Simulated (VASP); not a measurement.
# Be32PC15 (a cell with a defect) in VASP: single point with HSE06

Aim: the single point of Be32PC15 (a cell with a defect) with HSE06.

All numbers are computed with VASP 6.6.1; they aren't measurements. Logs are shortened: lines on timing, memory, paths and dates and some standing lists are left out, and cuts for length are marked.

## (1) The cell of the first run

The cell holds a defect, 48 atoms: a = 7.497 Å, b = 7.497 Å, c = 7.497 Å, α = 109.47°, β = 109.47°, γ = 109.47°.

## (2) Single point, HSE06

Input file POSCAR:

```
Be32PC15
1.0
   -4.3283941192      4.3283941192      4.3283941192
    4.3283941192     -4.3283941192      4.3283941192
    4.3283941192      4.3283941192     -4.3283941192
Be C P
32 15 1
Direct
   -0.0021270710     -0.0003548357      0.2501112899
   -0.0021725031      0.2503669694     -0.0006633113
    0.0022133598      0.5018923355      0.7523255497
    0.0020466385      0.7525789906      0.5015017520
    0.2194764453     -0.0302192094     -0.0304627135
    0.2491633520      0.2502305048      0.7477682777
    0.2485926883      0.5011468733      0.5009040570
    0.2491862298      0.7480776805      0.2500326255
    0.5000754028     -0.0004091316      0.7479317096
    0.4999594151      0.2503992576      0.5304693700
    0.4999751894      0.5306792815      0.2499668290
    0.4999620119      0.7481100995     -0.0007083826
    0.7506576198     -0.0011463471      0.5006422433
    0.7803669491      0.2503279719      0.2500985904
    0.7507262421      0.5009124229     -0.0014602755
    0.7513594439      0.7524908671      0.7521432665
   -0.0021925496     -0.0010331110      0.7479854623
    0.0021739255      0.2503857174      0.5008279669
    0.0022241848      0.5010880486      0.2501196801
   -0.0022860501      0.7482338391     -0.0013218062
    0.2493031074     -0.0004936021      0.5014809751
    0.2195611077      0.2503436164      0.2501009531
    0.2491679402      0.5017288684     -0.0008135959
    0.2484984451      0.7481233286      0.7477397978
    0.4999650740     -0.0301139702      0.2499741413
    0.4999150726      0.2503878104     -0.0303921524
    0.5000584757      0.5010950334      0.7523048690
    0.5000268256      0.7525268354      0.5007262143
    0.7514084295     -0.0004003587     -0.0006327310
    0.7506960728      0.2502113619      0.7521197251
    0.7803145464      0.5306280644      0.5304250121
    0.7507213202      0.7524128725      0.2499803668
   -0.0046083606     -0.0019720417     -0.0022441630
   -0.0000196809      0.2503203572      0.7500653046
    0.0044859311      0.5025675411      0.5022964545
    0.0000036344      0.7503072573      0.2500509305
    0.2477186355     -0.0019598572      0.7455102132
    0.2477050759      0.2503478430      0.5023544135
    0.2477426616      0.5025667314      0.2500544339
    0.2477307545      0.7457883309     -0.0021944225
    0.4999848447     -0.0019097934      0.5023098685
    0.4999799521      0.5026269657     -0.0022392990
    0.4999538540      0.7503192343      0.7500088084
    0.7522883040     -0.0019704992      0.2500627315
    0.7522399902      0.2503422681     -0.0022020746
    0.7522760331      0.5025993762      0.7545955192
    0.7522608898      0.7548755888      0.5023285251
    0.4999024517      0.2502479565      0.2499695820
```

Input file INCAR.step1:

```
SYSTEM = Be32PC15
  PREC = Accurate
  ENCUT = 520
  EDIFF = 1E-5
  ISMEAR = 0
  SIGMA = 0.01
  LREAL = Auto
  LASPH = .TRUE.
  NELM = 100
  ALGO = Normal
  ISIF = 2
  LWAVE = .TRUE.
  LCHARG = .FALSE.
  NBANDS = 94
  GGA = PE
  NELECT = 130.0
  LUSENCCL = .FALSE.
```

Input file INCAR.step2:

```
SYSTEM = Be32PC15
  PREC = Accurate
  ENCUT = 520
  EDIFF = 1E-6
  ISMEAR = 0
  SIGMA = 0.01
  LREAL = Auto
  LASPH = .TRUE.
  NELM = 100
  ALGO = Normal
  ISIF = 2
  LWAVE = .FALSE.
  LCHARG = .FALSE.
  GGA = PE
  LHFCALC = .TRUE.
  HFSCREEN = 0.2079
  PRECFOCK = Fast
  NBANDS = 94
  ISTART = 1
  NELECT = 130.0
  LUSENCCL = .FALSE.
```

Input file KPOINTS:

```
Automatic mesh
0
G
  1 1 1
  0 0 0
```

Potentials or basis: VASP PAW PBE potentials, release 64 (Be, C, P).

On the command line:

```
$ cat potpaw_PBE.64/Be/POTCAR potpaw_PBE.64/C/POTCAR potpaw_PBE.64/P/POTCAR > POTCAR
$ cp INCAR.step1 INCAR
$ mpirun -np 1 vasp_gam > vasp.out
$ cp INCAR.step2 INCAR
$ mpirun -np 1 vasp_gam > vasp.out
```

OUTCAR:

```text
SYSTEM = Be32PC15
   PREC = Accurate
   ENCUT = 520
   EDIFF = 1E-6
   ISMEAR = 0
   LREAL = Auto
   LASPH = .TRUE.
   NELM = 100
   ISIF = 2
   GGA = PE
   LHFCALC = .TRUE.
   HFSCREEN = 0.2079
   PRECFOCK = Fast
   ISTART = 1
   NELECT = 130.0

 ion  position               nearest neighbor table
   1  0.998  1.000  0.250-  44 1.84  36 1.87  38 1.88  33 1.88  22 2.05  32 2.14  18 2.15  29 2.15
                            20 2.18  21 2.18
   2  0.998  0.250  0.999-  45 1.84  34 1.87  39 1.88  33 1.88  22 2.05  30 2.14  19 2.15  29 2.15
                            17 2.18  23 2.18
   3  0.002  0.502  0.752-  40 1.84  34 1.87  46 1.88  35 1.88  31 2.05  23 2.14  24 2.15  20 2.15
                            18 2.18  30 2.18
   4  0.002  0.753  0.502-  37 1.84  36 1.87  47 1.88  35 1.88  31 2.05  21 2.14  17 2.15  24 2.15
                            32 2.18  19 2.18
   5  0.219  0.970  0.970-  40 1.83  37 1.83  33 1.83  17 2.05  20 2.05  24 2.05  48 2.10
   6  0.249  0.250  0.748-  38 1.84  34 1.87  37 1.88  42 1.88  26 2.05  18 2.14  21 2.15  27 2.15
                            17 2.18  23 2.18
   7  0.249  0.501  0.501-  35 1.84  43 1.87  38 1.88  39 1.88  22 2.05  24 2.14  19 2.15  18 2.15
                            27 2.18  28 2.18
   8  0.249  0.748  0.250-  39 1.84  36 1.87  40 1.88  41 1.88  25 2.05  19 2.14  28 2.15  23 2.15
                            21 2.18  20 2.18
   9  0.500  1.000  0.748-  41 1.84  43 1.87  45 1.88  37 1.88  26 2.05  28 2.14  30 2.15  21 2.15
                            29 2.18  24 2.18
[... 67 lines left out ...]
  47  0.752  0.755  0.502-  11 1.83  31 1.83  13 1.84  17 1.84   4 1.88  16 1.88  28 1.88  32 1.88

  48  0.500  0.250  0.250-  25 2.10  14 2.10  11 2.10  26 2.10  31 2.10  22 2.10  10 2.10   5 2.10

  LATTYP: Found a body centered cubic cell.
 ALAT       =     8.6567882384

  Lattice vectors:

 A1 = (  -4.3283941192,   4.3283941192,   4.3283941192)
 A2 = (   4.3283941192,  -4.3283941192,   4.3283941192)
 A3 = (   4.3283941192,   4.3283941192,  -4.3283941192)

Analysis of symmetry for initial positions (statically):
=====================================================================
 Subroutine PRICEL returns:
 Original cell was already a primitive cell.

 Routine SETGRP: Setting up the symmetry group for a
 body centered cubic supercell.

 Subroutine GETGRP returns: Found  1 space group operations
 (whereof  1 operations were pure point group operations)
 out of a pool of 48 trial point group operations.

The static configuration has the point symmetry C_1 .

Analysis of symmetry for dynamics (positions and initial velocities):
=====================================================================
 Subroutine PRICEL returns:
 Original cell was already a primitive cell.

 Routine SETGRP: Setting up the symmetry group for a
 body centered cubic supercell.

 Subroutine GETGRP returns: Found  1 space group operations
 (whereof  1 operations were pure point group operations)
 out of a pool of 48 trial point group operations.

The dynamic configuration has the point symmetry C_1 .

 Subroutine INISYM returns: Found  1 space group operations
 (whereof  1 operations are pure point group operations),
 and found     1 'primitive' translations

----------------------------------------------------------------------------------------

                                     Primitive cell

  volume of cell :     324.3698

  direct lattice vectors                    reciprocal lattice vectors
    -4.328394119  4.328394119  4.328394119     0.000000000  0.115516283  0.115516283
     4.328394119 -4.328394119  4.328394119     0.115516283  0.000000000  0.115516283
     4.328394119  4.328394119 -4.328394119     0.115516283  0.115516283  0.000000000

  length of vectors
     7.496998530  7.496998530  7.496998530     0.163364694  0.163364694  0.163364694

  position of ions in fractional coordinates (direct lattice)
     0.997872929  0.999645164  0.250111290
     0.997827497  0.250366969  0.999336689
     0.002213360  0.501892336  0.752325550
     0.002046638  0.752578991  0.501501752
     0.219476445  0.969780791  0.969537286
     0.249163352  0.250230505  0.747768278
[... 40 lines left out ...]
     0.752260890  0.754875589  0.502328525
     0.499902452  0.250247956  0.249969582

  ion indices of the primitive-cell ions
   primitive index   ion index
                 1           1
                 2           2
                 3           3
                 4           4
                 5           5
                 6           6
[... 40 lines left out ...]
                47          47
                48          48

----------------------------------------------------------------------------------------

 KPOINTS: Automatic mesh

Automatic generation of k-mesh.
 Grid dimensions read from file:
 generate k-points for:    1    1    1

 Generating k-lattice:

  Cartesian coordinates                     Fractional coordinates (reciprocal lattice)
     0.000000000  0.115516283  0.115516283     1.000000000  0.000000000  0.000000000
     0.115516283  0.000000000  0.115516283     0.000000000  1.000000000  0.000000000
     0.115516283  0.115516283  0.000000000     0.000000000  0.000000000  1.000000000

  Length of vectors
     0.163364694  0.163364694  0.163364694

  Shift w.r.t. Gamma in fractional coordinates (k-lattice)
     0.000000000  0.000000000  0.000000000

 Subroutine IBZKPT returns following result:
 ===========================================

 Found      1 irreducible k-points:

 Following reciprocal coordinates:
            Coordinates               Weight
  0.000000  0.000000  0.000000      1.000000
   k-points           NKPTS =      1   k-points in BZ     NKDIM =      1   number of bands    NBANDS=     94
   number of dos      NEDOS =    301   number of ions     NIONS =     48
   total plane-waves  NPLWV = 175616
   dimension x,y,z NGX =    56 NGY =   56 NGZ =   56
   dimension x,y,z NGXF=   112 NGYF=  112 NGZF=  112
   ions per type =              32  15   1
   NGX,Y,Z   is equivalent  to a cutoff of  12.42, 12.42, 12.42 a.u.
   NGXF,Y,Z  is equivalent  to a cutoff of  24.84, 24.84, 24.84 a.u.
 SYSTEM =  Be32PC15
   PREC   = accura    normal or accurate (medium, high low for compatibility)
   ISTART =      1    job   : 0-new  1-cont  2-samecut
   ICHARG =      0    charge: 1-file 2-atom 10-const
   ISPIN  =      1    spin polarized calculation?
   LNONCOLLINEAR =      F non collinear calculations
   LSORBIT =      F    spin-orbit coupling
   LASPH  =      T    aspherical Exc in radial PAW
   ENCUT  =  520.0 eV  38.22 Ry    6.18 a.u.  13.94 13.94 13.94*2*pi/ulx,y,z
   NELM   =    100;   NELMIN=  2; NELMDL=  0     # of ELM steps
   EDIFF  = 0.1E-05   stopping-criterion for ELM
   LREAL  =      T    real-space projection
   EDIFFG = 0.1E-04   stopping-criterion for IOM
   NSW    =      0    number of steps for IOM
   IBRION =     -1    ionic relax: 0-MD 1-quasi-New 2-CG
   NFREE  =      0    steps in history (QN), initial steepest desc. (CG)
   ISIF   =      2    stress and relaxation
   ISYM   =      3    0-nonsym 1-usesym 2-fastsym
   POTIM  = 0.5000    time-step for ionic-motion
   TEBEG  =    0.0;   TEEND  =   0.0 temperature during run
   PSTRESS=    0.0 pullay stress
   NELECT =     130.0000    total number of electrons
   NUPDOWN=      -1.0000    fix difference up-down
   EMIN   =  10.00;   EMAX   =-10.00  energy-range for DOS
   EFERMI =   0.00;   METHOD = LEGACY
   ISMEAR =     0;   SIGMA  =   0.01  broadening in eV -4-tet -1-fermi 0-gaus
   EFERMI_NEDOS =   21; number of points for ismear=-14 and -15
   IALGO  =     38    algorithm
   IMIX   =      1    mixing-type and parameters
     AMIX     =   0.40;   BMIX     =  1.00
     AMIX_MAG =   1.60;   BMIX_MAG =  1.00
  volume/ion in A,a.u.               =       6.76        45.60
  Fermi-wavevector in a.u.,A,eV,Ry     =   1.207005  2.280909 19.821806  1.456862
  Thomas-Fermi vector in A             =   2.342656
   LORBIT       =      0    0 simple, 1 ext, 2 COOP (PROOUT), +10 PAW based schemes
   GGA     = PE    functional components
   LHFCALC =     T    Hartree Fock is set to
   PRECFOCK=fast      Normal, Fast or Accurate (Low or Medium for compatibility)
   ENCUT4O =  -1.0   cutoff for four orbital integrals eV
   NKREDX  =     1    reduce k-point grid by
   NKREDY  =     1    reduce k-point grid by
   NKREDZ  =     1    reduce k-point grid by
   AEXX    =    0.2500 exact exchange contribution
   HFSCREEN=    0.2079 screening length (either q_TF or 0.3 A-1)
   HFSCREENC=   0.2079 screening length for correlation (either q_TF or 0.3 A-1)
   ENCUTFOCK=  -1.0 apply spherical cutoff to Coloumb kernel
   IVDW    =     0    specifies the selected vdW correction
   LEPSILON=     F    determine dielectric tensor
   LRPA    =     F    only Hartree local field effects (RPA)
 non-spin polarized calculation
 Gauss-broadening in eV      SIGMA  =   0.01
  energy-cutoff  :      520.00
  volume of cell :      324.37
 maximum number of plane-waves:      4343
 NGX is ok and might be reduce to    54
  NGX = 28; NGY = 28; NGZ = 28

 number of electron     129.9999997 magnetization

 Free energy of the ion-electron system (eV)
  ---------------------------------------------------
  ext. energy  EPLUGINS =         0.00000000
  ---------------------------------------------------
  free energy    TOTEN  =      -286.87842687 eV

  energy without entropy =     -286.87842687  energy(sigma->0) =     -286.87842687

 E-fermi :   8.4181     XC(G=0):  -9.4752

 val. band max:        8.3643626409   @ k =   0.0000   0.0000   0.0000
 cond. band min:       9.5364213463   @ k =   0.0000   0.0000   0.0000
 fundamental gap:      1.1720587053
 Fermi energy:         8.4180688330

 k-point     1 :       0.0000    0.0000    0.0000
  band No.  band energies     occupation
      1      -9.2999      2.00000
      2      -6.7121      2.00000
      3      -6.7120      2.00000
      4      -6.7116      2.00000
      5      -6.6623      2.00000
      6      -6.6617      2.00000
[... 69 lines left out ...]
     76      13.4707      0.00000
     77      13.7595      0.00000
 [bands above 77 left out]

------------------------ aborting loop because EDIFF is reached ----------------------------------------

  FORCE on cell =-STRESS in cart. coord.  units (eV):
  Direction    XX          YY          ZZ          XY          YZ          ZX
  --------------------------------------------------------------------------------------
  -------------------------------------------------------------------------------------
  Total       22.1038087     22.1251315     22.1156331     -0.0478636     -0.0634462     -0.0397490
  in kB      109.1785467    109.2838675    109.2369515     -0.2364155     -0.3133833     -0.1963344
  external PRESSURE =     109.2331219 kB  Pullay stress =       0.0000000 kB

 VOLUME and BASIS-vectors are now :
 -----------------------------------------------------------------------------
  energy-cutoff  :      520.00
  volume of cell :      324.37
      direct lattice vectors                 reciprocal lattice vectors
    -4.328394119  4.328394119  4.328394119     0.000000000  0.115516283  0.115516283
     4.328394119 -4.328394119  4.328394119     0.115516283  0.000000000  0.115516283
     4.328394119  4.328394119 -4.328394119     0.115516283  0.115516283  0.000000000

 POSITION                                       TOTAL-FORCE (eV/Angst)
 -----------------------------------------------------------------------------------
      1.09025      1.07491      7.56347        -0.002089      0.002343     -0.012937
      1.09022      7.56083      1.07715        -0.002164     -0.009830      0.002271
      5.41917      1.09355     -1.07439        -0.005803      0.005480     -0.006161
      5.41930     -1.07790      1.09562        -0.008235      0.001289      0.009712
      7.44415      0.94893      0.95103         0.002242      0.000258      0.001277
      3.24125      3.23202     -1.07506         0.007058     -0.008676     -0.001353
[... 40 lines left out ...]
      2.18559      2.16296      4.34920        -0.008080     -0.002908     -0.006056
      0.00136      2.16257      2.16498         0.001911      0.002007      0.000847
 -----------------------------------------------------------------------------------
    total drift:                               -0.040606      0.035506     -0.030059

  FREE ENERGIE OF THE ION-ELECTRON SYSTEM (eV)
  ---------------------------------------------------
  free  energy   TOTEN  =      -286.8784268739 eV

  energy  without entropy=     -286.8784268739  energy(sigma->0) =     -286.87842687
```

Wall time 3 min (1 × NVIDIA H100 80GB with 1 thread of AMD EPYC 7R13 (Zen 3), shared host); peak memory 1.3 GiB.

What came out:

```yaml
Free_energy: -286.8784 eV
Largest_force: 0.021 eV/Å
```

Forces on the atoms (eV/Å):
```
Be  -0.002  0.002 -0.013
Be  -0.002 -0.010  0.002
Be  -0.006  0.005 -0.006
Be  -0.008  0.001  0.010
Be   0.002  0.000  0.001
Be   0.007 -0.009 -0.001
Be   0.003  0.001  0.005
Be   0.003 -0.005 -0.002
Be  -0.006 -0.002 -0.004
Be  -0.002  0.003 -0.003
Be   0.006 -0.004  0.001
Be  -0.007 -0.006  0.006
Be   0.005  0.016  0.004
Be  -0.003 -0.001  0.004
Be   0.009  0.002  0.013
Be   0.011 -0.001 -0.003
Be  -0.001 -0.015  0.005
Be   0.003  0.009 -0.004
Be   0.004 -0.007  0.006
Be  -0.003  0.006 -0.009
Be   0.002 -0.007 -0.008
Be   0.002 -0.003  0.000
Be   0.000 -0.003 -0.004
Be  -0.003  0.008  0.003
Be   0.001  0.000 -0.004
Be  -0.006  0.003  0.000
Be   0.010 -0.008  0.003
Be   0.010  0.002 -0.007
Be  -0.011 -0.004 -0.002
Be   0.002  0.008  0.006
Be   0.003  0.000  0.007
Be   0.000  0.001  0.013
C    0.006  0.009  0.008
C   -0.015  0.008 -0.009
C    0.006 -0.006 -0.006
C   -0.012  0.009 -0.012
C    0.007  0.005  0.003
C   -0.008 -0.003  0.007
C   -0.003  0.001  0.002
C    0.005 -0.006  0.007
C    0.000 -0.006  0.007
C   -0.001  0.007 -0.007
C   -0.011  0.015 -0.009
C    0.008 -0.010  0.002
C    0.005 -0.001 -0.009
C   -0.005 -0.008  0.002
C   -0.008 -0.003 -0.006
P    0.002  0.002  0.001
```

Caveat: the k points lie up to 1.03 Å⁻¹ apart; the cell carries a net charge on a neutralising background, which shifts energy and pressure; the cell is charged against a uniform background, so pressure and absolute levels hang on convention; the PAW data sets were made with another functional, which shifts forces and pressure a little.
